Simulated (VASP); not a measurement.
# Ca3P2 (Pm-3m) in VASP: single point with PBEsol+D3(BJ)

Aim: the single point of Ca3P2 with PBEsol+D3(BJ).

All numbers are computed with VASP 6.6.1; they aren't measurements. Logs are shortened: lines on timing, memory, paths and dates and some standing lists are left out, and cuts for length are marked.

### 1 The cell of the first run

It takes space group Pm-3m (No. 221, cubic). Conventional cell: a = 5.310 Å, b = 5.310 Å, c = 5.310 Å, α = 90.00°, β = 90.00°, γ = 90.00°. Ca (site symmetry 4/mmm) has 2 P at 2.65 Å within 3.5 Å. Within 4.9 Å of P (site symmetry m-3m) lie 12 Ca at 3.75 Å and 8 P at 4.60 Å. P (site symmetry m-3m) has 6 Ca at 2.65 Å within 3.5 Å.

### 2 Single point, PBEsol+D3(BJ)

Input file INCAR:

```
PREC     = Accurate       # precision mode
ENCUT    = 500            # plane-wave cutoff, eV
EDIFF    = 1E-6           # SCF threshold, eV
ISMEAR   = -1             # smearing method
SIGMA    = 0.1            # smearing width, eV
LREAL    = F              # projectors in reciprocal space
LASPH    = T              # aspherical terms in the spheres
NELM     = 120            # most SCF steps
ALGO     = Normal         # electronic algorithm
ISIF     = 2              # what is computed and relaxed
LWAVE    = F              # write WAVECAR
LCHARG   = F              # write CHGCAR
GGA      = PS             # functional
IVDW     = 12             # dispersion correction
NBANDS   = 28             # bands
GGA_COMPAT= F
```

Input file KPOINTS:

```
regular mesh
0
Gamma
  4 4 4
```

Input file POSCAR:

```
Ca3P2
1.0
    5.3100000000      0.0000000000      0.0000000000
    0.0000000000      5.3100000000      0.0000000000
    0.0000000000      0.0000000000      5.3100000000
Ca P
3 2
Direct
    0.0000000000      0.5000000000      0.5000000000
    0.5000000000      0.0000000000      0.5000000000
    0.5000000000      0.5000000000      0.0000000000
    0.0000000000      0.0000000000      0.0000000000
    0.5000000000      0.5000000000      0.5000000000
```

Potentials or basis: VASP PAW PBE potentials, release 64 (Ca_sv, P).

Launch:

```sh
$ cat potpaw_PBE.64/Ca_sv/POTCAR potpaw_PBE.64/P/POTCAR > POTCAR
$ mpirun -np 1 vasp_std > vasp.out
```

OUTCAR:

```text
PREC = Accurate
   ENCUT = 500
   EDIFF = 1E-6
   ISMEAR = -1
   LREAL = F
   LASPH = T
   NELM = 120
   ISIF = 2
   GGA = PS
   IVDW = 12
 IVDW          = 12

 ion  position               nearest neighbor table
   1  0.000  0.500  0.500-   5 2.65   5 2.65
   2  0.500  0.000  0.500-   5 2.65   5 2.65
   3  0.500  0.500  0.000-   5 2.65   5 2.65
   4  0.000  0.000  0.000-
   5  0.500  0.500  0.500-   1 2.65   2 2.65   3 2.65   3 2.65   2 2.65   1 2.65

  LATTYP: Found a simple cubic cell.
 ALAT       =     5.3100000000

  Lattice vectors:

 A1 = (   5.3100000000,   0.0000000000,   0.0000000000)
 A2 = (   0.0000000000,   5.3100000000,   0.0000000000)
 A3 = (   0.0000000000,   0.0000000000,   5.3100000000)

Analysis of symmetry for initial positions (statically):
=====================================================================
 Subroutine PRICEL returns:
 Original cell was already a primitive cell.

 Routine SETGRP: Setting up the symmetry group for a
 simple cubic supercell.

 Subroutine GETGRP returns: Found 48 space group operations
 (whereof 48 operations were pure point group operations)
 out of a pool of 48 trial point group operations.

The static configuration has the point symmetry O_h .

Analysis of symmetry for dynamics (positions and initial velocities):
=====================================================================
 Subroutine PRICEL returns:
 Original cell was already a primitive cell.

 Routine SETGRP: Setting up the symmetry group for a
 simple cubic supercell.

 Subroutine GETGRP returns: Found 48 space group operations
 (whereof 48 operations were pure point group operations)
 out of a pool of 48 trial point group operations.

The dynamic configuration has the point symmetry O_h .

 Subroutine INISYM returns: Found 48 space group operations
 (whereof 48 operations are pure point group operations),
 and found     1 'primitive' translations

----------------------------------------------------------------------------------------

                                     Primitive cell

  volume of cell :     149.7213

  direct lattice vectors                    reciprocal lattice vectors
     5.310000000  0.000000000  0.000000000     0.188323917  0.000000000  0.000000000
     0.000000000  5.310000000  0.000000000     0.000000000  0.188323917  0.000000000
     0.000000000  0.000000000  5.310000000     0.000000000  0.000000000  0.188323917

  length of vectors
     5.310000000  5.310000000  5.310000000     0.188323917  0.188323917  0.188323917

  position of ions in fractional coordinates (direct lattice)
     0.000000000  0.500000000  0.500000000
     0.500000000  0.000000000  0.500000000
     0.500000000  0.500000000  0.000000000
     0.000000000  0.000000000  0.000000000
     0.500000000  0.500000000  0.500000000

  ion indices of the primitive-cell ions
   primitive index   ion index
                 1           1
                 2           2
                 3           3
                 4           4
                 5           5

----------------------------------------------------------------------------------------

 KPOINTS: regular mesh

Automatic generation of k-mesh.
 Grid dimensions read from file:
 generate k-points for:    4    4    4

 Generating k-lattice:

  Cartesian coordinates                     Fractional coordinates (reciprocal lattice)
     0.047080979  0.000000000  0.000000000     0.250000000  0.000000000  0.000000000
     0.000000000  0.047080979  0.000000000     0.000000000  0.250000000  0.000000000
     0.000000000  0.000000000  0.047080979     0.000000000  0.000000000  0.250000000

  Length of vectors
     0.047080979  0.047080979  0.047080979

  Shift w.r.t. Gamma in fractional coordinates (k-lattice)
     0.000000000  0.000000000  0.000000000

 Subroutine IBZKPT returns following result:
 ===========================================

 Found     10 irreducible k-points:

 Following reciprocal coordinates:
            Coordinates               Weight
  0.000000  0.000000  0.000000      1.000000
  0.250000  0.000000  0.000000      6.000000
  0.500000  0.000000  0.000000      3.000000
  0.250000  0.250000  0.000000     12.000000
  0.500000  0.250000  0.000000     12.000000
  0.500000  0.500000  0.000000      3.000000
  0.250000  0.250000  0.250000      8.000000
  0.500000  0.250000  0.250000     12.000000
  0.500000  0.500000  0.250000      6.000000
  0.500000  0.500000  0.500000      1.000000
   k-points           NKPTS =     10   k-points in BZ     NKDIM =     10   number of bands    NBANDS=     28
   number of dos      NEDOS =    301   number of ions     NIONS =      5
   total plane-waves  NPLWV =  64000
   dimension x,y,z NGX =    40 NGY =   40 NGZ =   40
   dimension x,y,z NGXF=    80 NGYF=   80 NGZF=   80
   ions per type =               3   2
   NGX,Y,Z   is equivalent  to a cutoff of  12.52, 12.52, 12.52 a.u.
   NGXF,Y,Z  is equivalent  to a cutoff of  25.05, 25.05, 25.05 a.u.
 SYSTEM =  unknown system
   PREC   = accura    normal or accurate (medium, high low for compatibility)
   ISTART =      0    job   : 0-new  1-cont  2-samecut
   ICHARG =      2    charge: 1-file 2-atom 10-const
   ISPIN  =      1    spin polarized calculation?
   LNONCOLLINEAR =      F non collinear calculations
   LSORBIT =      F    spin-orbit coupling
   LASPH  =      T    aspherical Exc in radial PAW
   ENCUT  =  500.0 eV  36.75 Ry    6.06 a.u.   9.68  9.68  9.68*2*pi/ulx,y,z
   NELM   =    120;   NELMIN=  2; NELMDL= -5     # of ELM steps
   EDIFF  = 0.1E-05   stopping-criterion for ELM
   LREAL  =      F    real-space projection
   EDIFFG = 0.1E-04   stopping-criterion for IOM
   NSW    =      0    number of steps for IOM
   IBRION =     -1    ionic relax: 0-MD 1-quasi-New 2-CG
   NFREE  =      0    steps in history (QN), initial steepest desc. (CG)
   ISIF   =      2    stress and relaxation
   ISYM   =      2    0-nonsym 1-usesym 2-fastsym
   POTIM  = 0.5000    time-step for ionic-motion
   TEBEG  =    0.0;   TEEND  =   0.0 temperature during run
   PSTRESS=    0.0 pullay stress
   NELECT =      40.0000    total number of electrons
   NUPDOWN=      -1.0000    fix difference up-down
   EMIN   =  10.00;   EMAX   =-10.00  energy-range for DOS
   EFERMI =   0.00;   METHOD = LEGACY
   ISMEAR =    -1;   SIGMA  =   0.10  broadening in eV -4-tet -1-fermi 0-gaus
   EFERMI_NEDOS =   21; number of points for ismear=-14 and -15
   IALGO  =     38    algorithm
   IMIX   =      4    mixing-type and parameters
     AMIX     =   0.40;   BMIX     =  1.00
     AMIX_MAG =   1.60;   BMIX_MAG =  1.00
  volume/ion in A,a.u.               =      29.94       202.07
  Fermi-wavevector in a.u.,A,eV,Ry     =   1.054388  1.992504 15.126050  1.111733
  Thomas-Fermi vector in A             =   2.189546
   LORBIT       =      0    0 simple, 1 ext, 2 COOP (PROOUT), +10 PAW based schemes
   GGA     = PS    functional components
   LHFCALC =     F    Hartree Fock is set to
   AEXX    =    0.0000 exact exchange contribution
   IVDW    =    12    specifies the selected vdW correction
   LEPSILON=     F    determine dielectric tensor
   LRPA    =     F    only Hartree local field effects (RPA)
 non-spin polarized calculation
  energy-cutoff  :      500.00
  volume of cell :      149.72
 maximum number of plane-waves:      3840
 NGX is ok and might be reduce to    40
   NGX = 19   NGY = 19   NGZ = 19

 number of electron      39.9999980 magnetization

 Free energy of the ion-electron system (eV)
  ---------------------------------------------------
  ext. energy  EPLUGINS =         0.00000000
  ---------------------------------------------------
  free energy    TOTEN  =       -21.55192269 eV

  energy without entropy =      -21.54616279  energy(sigma->0) =      -21.54904274

 E-fermi :   2.7908     XC(G=0):  -8.5291

 val. band max:        2.5775592203   @ k =   0.0000   0.0000   0.0000
 cond. band min:       2.8605661412   @ k =   0.0000   0.0000   0.0000
 fundamental gap:      0.2830069209
 Fermi energy:         2.7908281144

 k-point     1 :       0.0000    0.0000    0.0000
  band No.  band energies     occupation
      1     -38.3238      2.00000
      2     -38.2963      2.00000
      3     -38.2963      2.00000
      4     -19.5130      2.00000
      5     -19.5130      2.00000
      6     -19.5130      2.00000
[... 20 lines left out ...]
     27       6.1667      0.00000
     28       6.1667      0.00000

 k-point     2 :       0.2500    0.0000    0.0000
  band No.  band energies     occupation
      1     -38.3202      2.00000
      2     -38.2997      2.00000
      3     -38.2963      2.00000
      4     -19.4998      2.00000
      5     -19.4998      2.00000
      6     -19.4941      2.00000
[... 20 lines left out ...]
     27       6.0672      0.00000
     28       6.1850      0.00000

 k-point     3 :       0.5000    0.0000    0.0000
  band No.  band energies     occupation
      1     -38.3146      2.00000
      2     -38.3053      2.00000
      3     -38.2963      2.00000
      4     -19.4815      2.00000
      5     -19.4815      2.00000
      6     -19.4568      2.00000
[... 20 lines left out ...]
     27       5.7805      0.00000
     28       6.1088      0.00000

 k-point     4 :       0.2500    0.2500    0.0000
  band No.  band energies     occupation
      1     -38.3171      2.00000
      2     -38.3008      2.00000
      3     -38.2983      2.00000
      4     -19.5130      2.00000
      5     -19.4859      2.00000
      6     -19.4658      2.00000
[... 144 lines left out ...]
     27       5.8477      0.00000
     28       6.0948      0.00000

 k-point     9 :       0.5000    0.5000    0.2500
  band No.  band energies     occupation
      1     -38.3053      2.00000
      2     -38.3052      2.00000
      3     -38.3052      2.00000
      4     -19.5779      2.00000
      5     -19.5055      2.00000
      6     -19.4865      2.00000
[... 20 lines left out ...]
     27       5.8148      0.00000
     28       6.5050      0.00000

 k-point    10 :       0.5000    0.5000    0.5000
  band No.  band energies     occupation
      1     -38.3052      2.00000
      2     -38.3052      2.00000
      3     -38.3052      2.00000
      4     -19.6179      2.00000
      5     -19.5053      2.00000
      6     -19.5053      2.00000
[... 20 lines left out ...]
     27       5.5963      0.00000
     28       6.7786      0.00000

------------------------ aborting loop because EDIFF is reached ----------------------------------------

 Edisp (eV)   -1.36332

 E8    (eV) :    -0.9311

  FORCE on cell =-STRESS in cart. coord.  units (eV):
  Direction    XX          YY          ZZ          XY          YZ          ZX
  --------------------------------------------------------------------------------------
  -------------------------------------------------------------------------------------
  Total      -2.74368    -2.74368    -2.74368     0.00000     0.00000    -0.00000
  in kB     -29.36027   -29.36027   -29.36027     0.00000     0.00000    -0.00000
  external pressure =      -29.36 kB  Pullay stress =        0.00 kB

 VOLUME and BASIS-vectors are now :
 -----------------------------------------------------------------------------
  energy-cutoff  :      500.00
  volume of cell :      149.72
      direct lattice vectors                 reciprocal lattice vectors
     5.310000000  0.000000000  0.000000000     0.188323917  0.000000000  0.000000000
     0.000000000  5.310000000  0.000000000     0.000000000  0.188323917  0.000000000
     0.000000000  0.000000000  5.310000000     0.000000000  0.000000000  0.188323917

 POSITION                                       TOTAL-FORCE (eV/Angst)
 -----------------------------------------------------------------------------------
      0.00000      2.65500      2.65500         0.000000      0.000000      0.000000
      2.65500      0.00000      2.65500         0.000000      0.000000      0.000000
      2.65500      2.65500      0.00000         0.000000      0.000000      0.000000
      0.00000      0.00000      0.00000         0.000000      0.000000      0.000000
      2.65500      2.65500      2.65500         0.000000      0.000000      0.000000
 -----------------------------------------------------------------------------------
    total drift:                               -0.000000     -0.000000     -0.000000

  FREE ENERGIE OF THE ION-ELECTRON SYSTEM (eV)
  ---------------------------------------------------
  free  energy   TOTEN  =       -22.9152439123 eV

  energy  without entropy=      -22.9094840101  energy(sigma->0) =      -22.91236396
```

Run time: 50 s. Hardware: 1 thread of Intel Xeon 8259CL, shared host; peak memory 0.25 GiB.

Results:

```yaml
Free_energy: -22.9152 eV
Pressure: -2.9 GPa
Band_gap_on_the_k_mesh: 0.28 eV
Dispersion_energy_per_atom: -0.273 eV
```

Caveat: three body term missing; the PAW data sets were made with another functional, which shifts forces and pressure a little.
